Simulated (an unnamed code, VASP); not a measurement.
# ZrO2 in two plane-wave programs

One calculation is typed for both programs; each brings its own data sets. How far apart do they land? The structure shown is the end of the unnamed-code relaxation below.

Main program and level: unnamed code; plane waves, with VASP 6.6.1 beside it; PBEsol.

## 1. The structure

The structure is orthorhombic, space group Pca2_1 (No. 29). The conventional cell has a = 5.279 Å, b = 5.074 Å, c = 4.969 Å, α = 90.00°, β = 90.00°, γ = 90.00°. Nearest to Zr lie 7 O at 2.03 to 2.24 Å. Nearest to O lie 3 Zr at 2.03 to 2.15 Å. Nearest to O lie 4 Zr at 2.12 to 2.24 Å. Farther neighbours and most contacts between anions are not listed.

## 2. The unnamed code: relaxation, PBEsol

The unnamed code runs on its PAW soft_1 files.

This run makes the geometry at which the two programs are then compared.

File input.yaml:

```yaml
crystal:
  lattice:
    - [5.282982495, 0.0, 0.0]
    - [0.0, 5.075472105, 0.0]
    - [0.0, 0.0, 4.9690998]
  atoms:
    - { symbol: Zr, position: [0.9687236, 0.7328301, 0.7526781] }
    - { symbol: Zr, position: [0.0312764, 0.2671699, 0.2526781] }
    - { symbol: Zr, position: [0.4687236, 0.2671699, 0.7526781] }
    - { symbol: Zr, position: [0.5312764, 0.7328301, 0.2526781] }
    - { symbol: O, position: [0.6328833, 0.9300573, 0.8914035] }
    - { symbol: O, position: [0.3671167, 0.0699427, 0.3914035] }
    - { symbol: O, position: [0.1328833, 0.0699427, 0.8914035] }
    - { symbol: O, position: [0.8671167, 0.9300573, 0.3914035] }
    - { symbol: O, position: [0.7681275, 0.4618931, 0.9999184] }
    - { symbol: O, position: [0.2318725, 0.5381069, 0.4999184] }
    - { symbol: O, position: [0.2681275, 0.5381069, 0.9999184] }
    - { symbol: O, position: [0.7318725, 0.4618931, 0.4999184] }
kpoints:
  mp_grid: { grid: [5, 6, 6] }
scf:
  occupations: { method: fermi_dirac, width: 0.02 }
hamiltonian:
  xc: pbesol
  pseudopotentials: { kind: paw, paw: { folder: soft_1 }, xc_functional: pbe }
basis:
  ecutwfc: 600
output:
  forces: true
  stress: true
relax:
  f_tol: 0.005
  max_steps: 70
  cell: { stress_tol: 0.02, p_target: 0, fix: [c, alpha, beta, gamma] }
```

Command:

```
dft run input.yaml --threads 4 --pin off --max-ram 10240MiB --backend cpu --events-out ev --progress --plain --runs-dir out
```

Numbers of over 12 decimals in the logs are rounded to 6 here.

Log:

```text
Engine: dft, aarch64-unknown-linux-gnu
Pseudopotentials: kind: paw
Pseudopotential: Zr, paw, valence charge 12, recommended cutoff 420 eV (normal), soft_1/Zr.paw
Pseudopotential: O, paw, valence charge 6, recommended cutoff 420 eV (normal), soft_1/O.paw
Functional definition: PBEsol
  exchange = pbesol_x
  correlation = pbesol_c
Crystal: 12 atoms, lattice volume = 133.240 Å³
Basis set: ecut = 600 eV, 4467 PW (Γ), exchange–correlation on 90×90×80 points (8 copies of the dense FFT grid, shifted against one another)
Bands: 60, of which v1, the nominal top of the filled ones, is band 48 counted from 1 (47 counted from 0)
Symmetry: 4 space group operations
Space group: Pca21 (ITA 29), of the structure as read, at distance tolerance 5.1e-5 Å
k-points: 48 of 180 (time reversal used)
Non-local potential: Zr, projectors of the file, l = 0: 3, l = 1: 2, l = 2: 2, l = 3: 1
Non-local potential: O, projectors of the file, l = 0: 2, l = 1: 2, l = 2: 1
PAW form: soft (Blöchl's): semilocal exchange-correlation on the pseudo side does not see the compensation charge
PAW frozen core: Zr, regenerated for the run's functional, and the local potential with it (the file was generated under x = pbe(κ = 0.804, μ = 0.219515), c = pbe(β = 0.066725))
PAW frozen core: O, regenerated for the run's functional, and the local potential with it (the file was generated under x = pbe(κ = 0.804, μ = 0.219515), c = pbe(β = 0.066725))
PAW one-centre angular grid: Zr, 590 points (default); XC on 64 Gauss nodes
PAW one-centre angular grid: O, 110 points (default); XC on 64 Gauss nodes
Initial density: superposition of atomic densities (chi_scale 0.1, normalization cell, long waves kept (reshape's long-wave potential 0.01 eV rms))
Initial wavefunctions: pseudopotential atomic-orbital guess
Functional: x = pbesol(κ = 0.804, μ = 0.123457), c = pbesol(β = 0.046)
SCF iter   1: F=—  HF=-21023.241642 eV  |F-HF|=—  |Δ(HF+E_count)|=         —  Δρ=5.33e-2  dr2=3.18e0  ethr=3.10e-3  ⟨swp⟩=6.1  Hψ=10729  notcnv=0  defer=1
preconditioner: auto → Resta (q_TF=auto, 2.583 Å⁻¹)  ε∞=4.2  [insulator: Δε(μ)=3.828 eV  Ē_g=16.824 eV  σ=0.020 eV  W_gap=1.00  n_scr=32 (ndim 8)  ℏωp=30.2 eV  f_vac=0.000  D(μ)=0.00/eV (n_scr^D=0)  ε∞_Penn≈4.2]
SCF iter   2: F=—  HF=-21023.048100 eV  |F-HF|=—  |Δ(HF+E_count)|=   1.94e-1  Δρ=3.14e-2  dr2=9.77e-1  ethr=3.10e-3  ⟨swp⟩=2.0  Hψ=3626  notcnv=0  defer=262
SCF iter   3: F=—  HF=-21023.027368 eV  |F-HF|=—  |Δ(HF+E_count)|=   2.07e-2  Δρ=1.44e-2  dr2=2.83e-1  ethr=1.02e-3  ⟨swp⟩=2.1  Hψ=4072  notcnv=0  defer=262
SCF iter   4: F=—  HF=-21022.973338 eV  |F-HF|=—  |Δ(HF+E_count)|=   5.40e-2  Δρ=2.96e-3  dr2=9.01e-3  ethr=2.95e-4  ⟨swp⟩=2.0  Hψ=4577  notcnv=0  defer=262
SCF iter   5: F=—  HF=-21022.978712 eV  |F-HF|=—  |Δ(HF+E_count)|=   5.37e-3  Δρ=7.30e-4  dr2=5.70e-4  ethr=9.39e-6  ⟨swp⟩=2.0  Hψ=4188  notcnv=0  defer=262
SCF iter   6: F=—  HF=-21022.978899 eV  |F-HF|=—  |Δ(HF+E_count)|=   1.88e-4  Δρ=5.83e-4  dr2=3.70e-4  ethr=5.94e-7  ⟨swp⟩=2.0  Hψ=4171  notcnv=0  defer=262
SCF iter   7: F=—  HF=-21022.978843 eV  |F-HF|=—  |Δ(HF+E_count)|=   5.63e-5  Δρ=9.81e-5  dr2=1.12e-5  ethr=3.86e-7  ⟨swp⟩=2.0  Hψ=3989  notcnv=0  defer=262
SCF iter   8: F=—  HF=-21022.978751 eV  |F-HF|=—  |Δ(HF+E_count)|=   9.22e-5  Δρ=1.52e-5  dr2=2.55e-7  ethr=1.17e-8  ⟨swp⟩=2.0  Hψ=4204  notcnv=0  defer=262
SCF iter   9: F=-21022.978751 eV  HF=-21022.978751 eV  |F-HF|=1.51e-9  |Δ(HF+E_count)|=   2.87e-7  Δρ=2.72e-6  dr2=9.31e-9  ethr=1.04e-10  ⟨swp⟩=4.0  Hψ=9982  notcnv=0
SCF 1 converged in 9 iterations: F = -21022.978751 eV  dr2 = 9.31e-9
  greatest PAW one-centre occupation: 0.996 electrons in one spin orbital (limit 2), on the Zr atom at site 3 (counted from 0), in its partial waves of l = 0
relax step   1: F+E_penalty+E_count = -21022.97875121 eV  Δ(F+E_penalty+E_count) = +0.000e0 eV  max|allowed force component| = 7.543e-2 eV/Å  Δτ_max = 0.0000 Å  P = +2.370 GPa  Ω = 133.240 Å³  fix = [c, alpha, beta, gamma]  reactions: c +6.913 GPa  (9 SCF iters, dr2 threshold 1.00e-7 eV, accepted)
[...]
relax step   5: F+E_penalty+E_count = -21022.98417294 eV  Δ(F+E_penalty+E_count) = -1.271e-3 eV  max|allowed force component| = 1.049e-1 eV/Å  Δτ_max = 0.0083 Å  P = +1.828 GPa  Ω = 133.115 Å³  energy of the carried Pulay correction = +1.103e-5 eV  fix = [c, alpha, beta, gamma]  reactions: c +5.780 GPa  (5 SCF iters, dr2 threshold 1.20e-6 eV, accepted)
[...]
relax step   6: F+E_penalty+E_count = -21022.98517776 eV  Δ(F+E_penalty+E_count) = -1.005e-3 eV  max|allowed force component| = 4.302e-3 eV/Å  Δτ_max = 0.0057 Å  P = +1.996 GPa  Ω = 133.099 Å³  energy of the carried Pulay correction = +1.244e-5 eV  fix = [c, alpha, beta, gamma]  reactions: c +5.954 GPa  (4 SCF iters, dr2 threshold 6.87e-7 eV, accepted)
[...]
relax step   7: F+E_penalty+E_count = -21022.98518399 eV  Δ(F+E_penalty+E_count) = -6.232e-6 eV  max|allowed force component| = 6.900e-4 eV/Å  Δτ_max = 0.0005 Å  P = +1.982 GPa  Ω = 133.109 Å³  energy of the carried Pulay correction = +1.159e-5 eV  fix = [c, alpha, beta, gamma]  reactions: c +5.953 GPa  (5 SCF iters, dr2 threshold 3.00e-9 eV, accepted)
[...]
relax step   8: F+E_penalty+E_count = -21022.98517208 eV  Δ(F+E_penalty+E_count) = +1.191e-5 eV  max|allowed force component| = 6.861e-4 eV/Å  Δτ_max = 0.0000 Å  P = +1.982 GPa  Ω = 133.109 Å³  fix = [c, alpha, beta, gamma]  reactions: c +5.953 GPa  stress off target by 4.00e-3 GPa on what of the cell is left free  SCF on the basis re-selected at this cell (its energy is not comparable with the rows above)  (7 SCF iters)
basis re-selected at this cell: Δ(F+E_penalty+E_count) = +1.191e-5 eV, ΔP = -0.000 GPa vs the last step (what re-selecting the basis moved, of the pressure what is left beyond the Pulay correction that the steps carried, after the strain that the cell walked since its last selection, with what the two solves' SCF thresholds leave and, on support functions, any second-order correction that the steps lacked; it is no m [...]
SCF converged after 7 iterations
Free energy (F): -21022.985172 eV
Harris-Foulkes:  -21022.985172 eV  (|F-HF|=1.09e-11)
Internal energy: -21022.985172 eV  (E = F + TS)
E sigma→0 (E₀):  -21022.985172 eV
Fermi energy:    13.246805 eV
--- Per-component energies (eV) ---
  E_band       = -285.180170
  E_kinetic    = 2621.248871
  E_local      = -4546.068274  (includes V_loc(G=0)·N_el)
  E_nonlocal   = 715.996277
  E_hartree    = 1557.583261
  E_xc         = -1188.460418
  E_vxc        = -1466.184423  (∫ρ·V_xc dr)
  E_paw        = -12892.870169  (= ΣΔE_a)
  E_vpaw       = -725.340558  (= ΣTr[D̂ρ^β])
  E_aug_tail   = 0.001531  (compensation charges beyond the density's cutoff)
  E_ewald      = -7291.361438
  E_core_change = 0.945187  (= ΣΔE_core)
  E_smearing   = -0.000000  (= −TS)
  E_closure    = 0.000000  (closes the sum)
  Σ components = -21022.985172   (vs F -21022.985172, Δ=0.00e0)
--- Forces (eV/Å), atoms counted from 1 ---
  atom   1  Zr    -0.00068612    -0.00003382    -0.00033443
  atom   2  Zr     0.00068612     0.00003382    -0.00033443
  atom   3  Zr    -0.00068612     0.00003382    -0.00033443
  atom   4  Zr     0.00068612    -0.00003382    -0.00033443
  atom   5  O      0.00001513    -0.00008568     0.00010445
  atom   6  O     -0.00001513     0.00008568     0.00010445
  atom   7  O      0.00001513     0.00008568     0.00010445
  atom   8  O     -0.00001513    -0.00008568     0.00010445
  atom   9  O      0.00011195     0.00049301     0.00023001
  atom  10  O     -0.00011195    -0.00049301     0.00023001
  atom  11  O      0.00011195    -0.00049301     0.00023001
  atom  12  O     -0.00011195     0.00049301     0.00023001
  max |Σ_I F_I| component: 1.24e-7 eV/Å
--- Stress (GPa, compression-positive) ---
       -0.003998       0.000000       0.000000
        0.000000      -0.002665       0.000000
        0.000000       0.000000       5.953208
  P = ⅓ Tr σ = 1.9822 GPa (19.822 kbar)
--- Relaxed structure (7 steps of the walk, 7 accepted, 1 SCFs on fresh bases) ---
  F+E_penalty+E_count = -21022.98517208 eV   max|allowed force component| = 6.861e-4 eV/Å   (the final SCF, on the basis selected at the relaxed cell)
  cell:  # Å, volume = 133.1089 Å³
    - [5.278855, 0, 0]
    - [0, 5.074460, 0]
    - [0, 0, 4.9690998]
  atoms:
    - { symbol: Zr, position: [0.968700, 0.732714, 0.755549] }
    - { symbol: Zr, position: [0.031300, 0.267286, 0.255549] }
    - { symbol: Zr, position: [0.468700, 0.267286, 0.755549] }
    - { symbol: Zr, position: [0.531300, 0.732714, 0.255549] }
    - { symbol: O, position: [0.629191, 0.925764, 0.885693] }
    - { symbol: O, position: [0.370809, 0.074236, 0.385693] }
    - { symbol: O, position: [0.129191, 0.074236, 0.885693] }
    - { symbol: O, position: [0.870809, 0.925764, 0.385693] }
    - { symbol: O, position: [0.766581, 0.460964, 1.002758] }
    - { symbol: O, position: [0.233419, 0.539036, 0.502758] }
    - { symbol: O, position: [0.266581, 0.539036, 1.002758] }
    - { symbol: O, position: [0.733419, 0.460964, 0.502758] }
```

Together with a second run for the bands (not shown), it took 2.4 min on 4 threads of Arm Neoverse V1, shared host.

(Continued in part 2 of 2.)

[Lines on the potential files, build, host, timing and source positions are cut from VASP's logs without a mark.]

[Logs are printed without paths, hosts, clocks, repeated set-up lines and the standing remarks that a program may print on its own settings, such as how far it seeks lower states.]

[Hosts, paths, dates, database ids (printed as entryN), source tags and the programs' standing remarks are cut or masked in the printed files.]

[VASP runs that did not converge can be left out without a line of their own.]
